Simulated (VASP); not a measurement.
# LaGe3Ru (I4mm) in VASP: single point with PBEsol

Aim: the single point of LaGe3Ru with PBEsol.

Program: VASP 6.6.1. These are calculated values, not measurements. Logs are shortened: lines on timing, memory, paths and dates and some standing lists are left out, and cuts for length are marked.

### 1 The cell of the first run

Symmetry: I4mm, No. 107, tetragonal system. Conventional cell: a = 4.393 Å, b = 4.393 Å, c = 10.088 Å, α = 90.00°, β = 90.00°, γ = 90.00°. Ge (site symmetry 4mm) has 1 Ru at 2.36 Å and 4 Ge at 2.75 Å and 4 La at 3.20 Å within 3.2 Å. Within 3.5 Å of Ge (site symmetry 2mm) lie 2 Ru at 2.42 Å and 6 Ge at 2.75 to 3.11 Å and 4 La at 3.26 to 3.43 Å. Within 4.4 Å of La (site symmetry 4mm) lie 13 Ge at 3.20 to 4.29 Å and 5 Ru at 3.44 to 3.50 Å and 4 La at 4.39 Å. Ru (site symmetry 4mm) has 5 Ge at 2.36 to 2.42 Å within 3.1 Å.

### 2 Single point, PBEsol

INCAR

```
ALGO = Normal ; EDIFF = 1E-7
ENCUT = 520 ; GGA = PS
ISIF = 2 ; ISMEAR = 0
LASPH = True ; LCHARG = False
LREAL = Auto ; LWAVE = False
NBANDS = 186 ; NELM = 100
PREC = Accurate ; SIGMA = 0.05
```

KPOINTS

```
k-points
0
Gamma
  3 3 3
```

POSCAR

```
LaGe3Ru
1.0
   -6.5899180039     -2.1966393346      5.0442449095
   -2.1966393346      6.5899180039     -5.0442449095
    2.1966393346     -6.5899180039     -5.0442449095
Ge La Ru
15 5 5
Direct
    0.4000000000      0.1756305909      0.3756305909
    0.0000000000      0.5756305909      0.5756305909
    0.2000000000      0.3756305909      0.9756305909
    0.8000000000      0.7756305909      0.1756305909
    0.6000000000      0.9756305909      0.7756305909
    0.5000000000      0.7403585904      0.2403585904
    0.1000000000      0.1403585904      0.4403585904
    0.3000000000      0.9403585904      0.8403585904
    0.9000000000      0.3403585904      0.0403585904
    0.7000000000      0.5403585904      0.6403585904
    0.7000000000      0.0403585904      0.1403585904
    0.3000000000      0.4403585904      0.3403585904
    0.5000000000      0.2403585904      0.7403585904
    0.1000000000      0.6403585904      0.9403585904
    0.9000000000      0.8403585904      0.5403585904
    0.4000000000      0.6010456389      0.8010456389
    1.0000000000      0.0010456389      0.0010456389
    0.2000000000      0.8010456389      0.4010456389
    0.8000000000      0.2010456389      0.6010456389
    0.6000000000      0.4010456389      0.2010456389
    0.4000000000      0.9416075794      0.1416075794
    1.0000000000      0.3416075794      0.3416075794
    0.2000000000      0.1416075794      0.7416075794
    0.8000000000      0.5416075794      0.9416075794
    0.6000000000      0.7416075794      0.5416075794
```

Potentials or basis: VASP PAW PBE potentials, release 64 (Ge_d, La, Ru_pv).

Command:

```console
$ cat potpaw_PBE.64/Ge_d/POTCAR potpaw_PBE.64/La/POTCAR potpaw_PBE.64/Ru_pv/POTCAR > POTCAR
$ mpirun -np 1 vasp_std > vasp.out
```

OUTCAR:

```text
EDIFF = 1E-7
   ENCUT = 520
   GGA = PS
   ISIF = 2
   ISMEAR = 0
   LASPH = True
   LREAL = Auto
   NELM = 100
   PREC = Accurate

 ion  position               nearest neighbor table
   1  0.400  0.176  0.376-  21 2.36  13 2.75   7 2.75  10 2.75  12 2.75  19 3.20  18 3.20  17 3.20
                            20 3.20
   2  0.000  0.576  0.576-  22 2.36  10 2.75   8 2.75  14 2.75  15 2.75  18 3.20  19 3.20  20 3.20
                            16 3.20
   3  0.200  0.376  0.976-  23 2.36  14 2.75   6 2.75  12 2.75   9 2.75  20 3.20  16 3.20  17 3.20
                            19 3.20
   4  0.800  0.776  0.176-  24 2.36  11 2.75  15 2.75   6 2.75   7 2.75  20 3.20  16 3.20  17 3.20
                            18 3.20
   5  0.600  0.976  0.776-  25 2.36  13 2.75   9 2.75  11 2.75   8 2.75  19 3.20  18 3.20  17 3.20
                            16 3.20
   6  0.500  0.740  0.240-  21 2.42  25 2.42   3 2.75   4 2.75  16 3.26  20 3.26
   7  0.100  0.140  0.440-  23 2.42  22 2.42   1 2.75   4 2.75  18 3.26  17 3.26
   8  0.300  0.940  0.840-  23 2.42  21 2.42   2 2.75   5 2.75  18 3.26  16 3.26
   9  0.900  0.340  0.040-  24 2.42  22 2.42   5 2.75   3 2.75  19 3.26  17 3.26
  10  0.700  0.540  0.640-  25 2.42  24 2.42   2 2.75   1 2.75  19 3.26  20 3.26
  11  0.700  0.040  0.140-  22 2.42  21 2.42   4 2.75   5 2.75  17 3.26  16 3.26
  12  0.300  0.440  0.340-  22 2.42  25 2.42   3 2.75   1 2.75  17 3.26  20 3.26
  13  0.500  0.240  0.740-  23 2.42  24 2.42   1 2.75   5 2.75  18 3.26  19 3.26
  14  0.100  0.640  0.940-  21 2.42  24 2.42   3 2.75   2 2.75  16 3.26  19 3.26
  15  0.900  0.840  0.540-  25 2.42  23 2.42   4 2.75   2 2.75  20 3.26  18 3.26
  16  0.400  0.601  0.801-   3 3.20   4 3.20   2 3.20   5 3.20   6 3.26  14 3.26  11 3.26   8 3.26
                            21 3.44  23 3.50  24 3.50  22 3.50  25 3.50
[... 23 lines left out ...]
  Lattice vectors:

 A1 = (   2.1966393346,  -6.5899180039,   5.0442449095)
 A2 = (  -2.1966393346,   6.5899180039,   5.0442449095)
 A3 = (  -6.5899180039,  -2.1966393346,  -5.0442449095)

Analysis of symmetry for initial positions (statically):
=====================================================================
 Subroutine PRICEL returns following result:

  LATTYP: Found a body centered tetragonal cell.
 ALAT       =     4.3932786693
 C/A-ratio  =     2.2963464370

  Lattice vectors:

 A1 = (   2.1966393346,  -2.1966393346,   5.0442449095)
 A2 = (  -2.1966393346,   2.1966393346,   5.0442449095)
 A3 = (  -2.1966393346,  -2.1966393346,  -5.0442449095)

   5 primitive cells build up your supercell.

 Routine SETGRP: Setting up the symmetry group for a
 body centered tetragonal supercell.

 Subroutine GETGRP returns: Found  4 space group operations
 (whereof  4 operations were pure point group operations)
 out of a pool of 16 trial point group operations.

The static configuration has the point symmetry     .

Analysis of symmetry for dynamics (positions and initial velocities):
=====================================================================
 Subroutine PRICEL returns following result:

  LATTYP: Found a body centered tetragonal cell.
 ALAT       =     4.3932786693
 C/A-ratio  =     2.2963464370

  Lattice vectors:

 A1 = (   2.1966393346,  -2.1966393346,   5.0442449095)
 A2 = (  -2.1966393346,   2.1966393346,   5.0442449095)
 A3 = (  -2.1966393346,  -2.1966393346,  -5.0442449095)

   5 primitive cells build up your supercell.

 Routine SETGRP: Setting up the symmetry group for a
 body centered tetragonal supercell.

 Subroutine GETGRP returns: Found  4 space group operations
 (whereof  4 operations were pure point group operations)
 out of a pool of 16 trial point group operations.

The dynamic configuration has the point symmetry     .

 Subroutine INISYM returns: Found  4 space group operations
 (whereof  4 operations are pure point group operations),
 and found     5 'primitive' translations

----------------------------------------------------------------------------------------

                                     Primitive cell

  volume of cell :      97.3585

  direct lattice vectors                    reciprocal lattice vectors
     2.196639335 -2.196639335  5.044244910    -0.000000000 -0.227620435  0.099122864
    -2.196639335  2.196639335  5.044244909    -0.227620435  0.000000000  0.099122864
    -2.196639335 -2.196639335 -5.044244910    -0.227620435 -0.227620435  0.000000000

  length of vectors
     5.924091107  5.924091107  5.924091107     0.248266801  0.248266801  0.321903906

  position of ions in fractional coordinates (direct lattice)
     0.424369409  0.424369409  0.000000000
     0.259641410  0.759641410  0.500000000
     0.759641410  0.259641410  0.500000000
     0.998954361  0.998954361  0.000000000
     0.658392421  0.658392421  0.000000000

  ion indices of the primitive-cell ions
   primitive index   ion index
                 1           1
                 2           7
                 3          12
                 4          20
                 5          21

----------------------------------------------------------------------------------------

 KPOINTS: k-points

Automatic generation of k-mesh.
 Grid dimensions read from file:
 generate k-points for:    3    3    3

 Generating k-lattice:

  Cartesian coordinates                     Fractional coordinates (reciprocal lattice)
    -0.045524087 -0.015174696  0.000000000     0.333333333 -0.000000000  0.000000000
    -0.030349391  0.015174696 -0.033040955     0.000000000  0.333333333  0.000000000
    -0.015174696 -0.030349391 -0.033040955     0.000000000 -0.000000000  0.333333333

  Length of vectors
     0.047986601  0.047360971  0.047360971

  Shift w.r.t. Gamma in fractional coordinates (k-lattice)
     0.000000000  0.000000000  0.000000000

 Subroutine IBZKPT returns following result:
 ===========================================

 Found      6 irreducible k-points:

 Following reciprocal coordinates:
            Coordinates               Weight
  0.000000  0.000000  0.000000      1.000000
  0.333333  0.000000  0.000000      4.000000
  0.000000  0.333333 -0.000000      8.000000
  0.333333  0.333333 -0.000000      8.000000
 -0.333333  0.333333  0.333333      2.000000
  0.333333 -0.333333  0.333333      4.000000
   k-points           NKPTS =      6   k-points in BZ     NKDIM =      6   number of bands    NBANDS=    186
   number of dos      NEDOS =    301   number of ions     NIONS =     25
   total plane-waves  NPLWV = 262144
   dimension x,y,z NGX =    64 NGY =   64 NGZ =   64
   dimension x,y,z NGXF=   128 NGYF=  128 NGZF=  128
   ions per type =              15   5   5
   NGX,Y,Z   is equivalent  to a cutoff of  12.39, 12.39, 12.39 a.u.
   NGXF,Y,Z  is equivalent  to a cutoff of  24.79, 24.79, 24.79 a.u.
 SYSTEM =  unknown system
   PREC   = accura    normal or accurate (medium, high low for compatibility)
   ISTART =      0    job   : 0-new  1-cont  2-samecut
   ICHARG =      2    charge: 1-file 2-atom 10-const
   ISPIN  =      1    spin polarized calculation?
   LNONCOLLINEAR =      F non collinear calculations
   LSORBIT =      F    spin-orbit coupling
   LASPH  =      T    aspherical Exc in radial PAW
   ENCUT  =  520.0 eV  38.22 Ry    6.18 a.u.  15.96 15.96 15.96*2*pi/ulx,y,z
   NELM   =    100;   NELMIN=  2; NELMDL= -5     # of ELM steps
   EDIFF  = 0.1E-06   stopping-criterion for ELM
   LREAL  =      T    real-space projection
   EDIFFG = 0.1E-05   stopping-criterion for IOM
   NSW    =      0    number of steps for IOM
   IBRION =     -1    ionic relax: 0-MD 1-quasi-New 2-CG
   NFREE  =      0    steps in history (QN), initial steepest desc. (CG)
   ISIF   =      2    stress and relaxation
   ISYM   =      2    0-nonsym 1-usesym 2-fastsym
   POTIM  = 0.5000    time-step for ionic-motion
   TEBEG  =    0.0;   TEEND  =   0.0 temperature during run
   PSTRESS=    0.0 pullay stress
   NELECT =     335.0000    total number of electrons
   NUPDOWN=      -1.0000    fix difference up-down
   EMIN   =  10.00;   EMAX   =-10.00  energy-range for DOS
   EFERMI =   0.00;   METHOD = LEGACY
   ISMEAR =     0;   SIGMA  =   0.05  broadening in eV -4-tet -1-fermi 0-gaus
   EFERMI_NEDOS =   21; number of points for ismear=-14 and -15
   IALGO  =     38    algorithm
   IMIX   =      4    mixing-type and parameters
     AMIX     =   0.40;   BMIX     =  1.00
     AMIX_MAG =   1.60;   BMIX_MAG =  1.00
  volume/ion in A,a.u.               =      19.47       131.40
  Fermi-wavevector in a.u.,A,eV,Ry     =   1.445357  2.731329 28.423354  2.089058
  Thomas-Fermi vector in A             =   2.563548
   LORBIT       =      0    0 simple, 1 ext, 2 COOP (PROOUT), +10 PAW based schemes
   GGA     = PS    functional components
   LHFCALC =     F    Hartree Fock is set to
   AEXX    =    0.0000 exact exchange contribution
   IVDW    =     0    specifies the selected vdW correction
   LEPSILON=     F    determine dielectric tensor
   LRPA    =     F    only Hartree local field effects (RPA)
 non-spin polarized calculation
 Gauss-broadening in eV      SIGMA  =   0.05
  energy-cutoff  :      520.00
  volume of cell :      486.79
 maximum number of plane-waves:     13120
   NGX = 31   NGY = 31   NGZ = 31

 number of electron     334.9999999 magnetization

 Free energy of the ion-electron system (eV)
  ---------------------------------------------------
  ext. energy  EPLUGINS =         0.00000000
  ---------------------------------------------------
  free energy    TOTEN  =      -168.26121205 eV

  energy without entropy =     -168.24397640  energy(sigma->0) =     -168.25259423

 E-fermi :   8.4148     XC(G=0): -11.6465

 val. band max:        8.4000234710   @ k =   0.3333   0.3333  -0.0000
 cond. band min:       8.4312421674   @ k =   0.3333   0.3333  -0.0000
 fundamental gap:      0.0312186964
 Fermi energy:         8.4147936573

 k-point     1 :       0.0000    0.0000    0.0000
  band No.  band energies     occupation
      1     -33.6529      2.00000
      2     -33.6519      2.00000
      3     -33.6519      2.00000
      4     -33.6519      2.00000
      5     -33.6519      2.00000
      6     -33.6498      2.00000
[... 1081 lines left out ...]
    178      10.4554      0.00000
    179      10.4657      0.00000
 [bands above 179 left out]

------------------------ aborting loop because EDIFF is reached ----------------------------------------

  FORCE on cell =-STRESS in cart. coord.  units (eV):
  Direction    XX          YY          ZZ          XY          YZ          ZX
  --------------------------------------------------------------------------------------
  -------------------------------------------------------------------------------------
  Total        0.0343784      0.0343784      0.6089288     -0.0000001      0.0000000     -0.0000000
  in kB        0.1131494      0.1131494      2.0041646     -0.0000003      0.0000000     -0.0000000
  external PRESSURE =       0.7434878 kB  Pullay stress =       0.0000000 kB

 VOLUME and BASIS-vectors are now :
 -----------------------------------------------------------------------------
  energy-cutoff  :      520.00
  volume of cell :      486.79
      direct lattice vectors                 reciprocal lattice vectors
    -6.589918004 -2.196639335  5.044244909    -0.136572261 -0.045524087  0.000000000
    -2.196639335  6.589918004 -5.044244909    -0.091048174  0.045524087 -0.099122864
     2.196639335 -6.589918004 -5.044244909    -0.045524087 -0.091048174 -0.099122864

 POSITION                                       TOTAL-FORCE (eV/Angst)
 -----------------------------------------------------------------------------------
     -2.19664     -2.19664     -0.76300         0.000000      0.000000      0.009806
      0.00000      0.00000     -5.80724         0.000000      0.000000      0.009806
     -0.00000     -4.39328     -5.80724         0.000000      0.000000      0.009806
     -6.58992      2.19664     -0.76300         0.000000      0.000000      0.009806
     -4.39328      0.00000     -5.80724         0.000000      0.000000      0.009806
     -4.39328      2.19664     -2.42486        -0.000000      0.000000     -0.008891
[... 17 lines left out ...]
     -4.39328     -4.39328     -3.44630         0.000000      0.000000      0.023176
     -4.39328      0.00000     -3.44630         0.000000      0.000000      0.023176
 -----------------------------------------------------------------------------------
    total drift:                                0.000007     -0.000003      0.008245

  FREE ENERGIE OF THE ION-ELECTRON SYSTEM (eV)
  ---------------------------------------------------
  free  energy   TOTEN  =      -168.2612120539 eV

  energy  without entropy=     -168.2439763988  energy(sigma->0) =     -168.25259423
```

Wall time 52 min (1 thread of Intel Xeon 8259CL, shared host); peak memory 0.79 GiB.

Results:

```yaml
Free_energy: -168.2612 eV
Pressure: 0.1 GPa
Largest_force: 0.023 eV/Å
Band_gap_on_the_k_mesh: zero (an odd number of electrons rules out a gap without spin polarisation)
```

Forces on the atoms (eV/Å):
```
Ge   0.000  0.000  0.010
Ge   0.000  0.000  0.010
Ge   0.000  0.000  0.010
Ge   0.000  0.000  0.010
Ge   0.000  0.000  0.010
Ge   0.000  0.000 -0.009
Ge   0.000  0.000 -0.009
Ge   0.000  0.000 -0.009
Ge   0.000  0.000 -0.009
Ge   0.000  0.000 -0.009
Ge   0.000  0.000 -0.009
Ge   0.000  0.000 -0.009
Ge   0.000  0.000 -0.009
Ge   0.000  0.000 -0.009
Ge   0.000  0.000 -0.009
La   0.000  0.000 -0.015
La   0.000  0.000 -0.015
La   0.000  0.000 -0.015
La   0.000  0.000 -0.015
La   0.000  0.000 -0.015
Ru   0.000  0.000  0.023
Ru   0.000  0.000  0.023
Ru   0.000  0.000  0.023
Ru   0.000  0.000  0.023
Ru   0.000  0.000  0.023
```

Caveat: the PAW data sets were made with another functional, which shifts forces and pressure a little; spin-orbit coupling is left out, which moves the levels of the heavy elements; an odd number of electrons without spin polarisation forces a metal; a magnetic or distorted state may lie lower.

The gap in the log of VASP goes by the Fermi energy; the results here count the filled bands.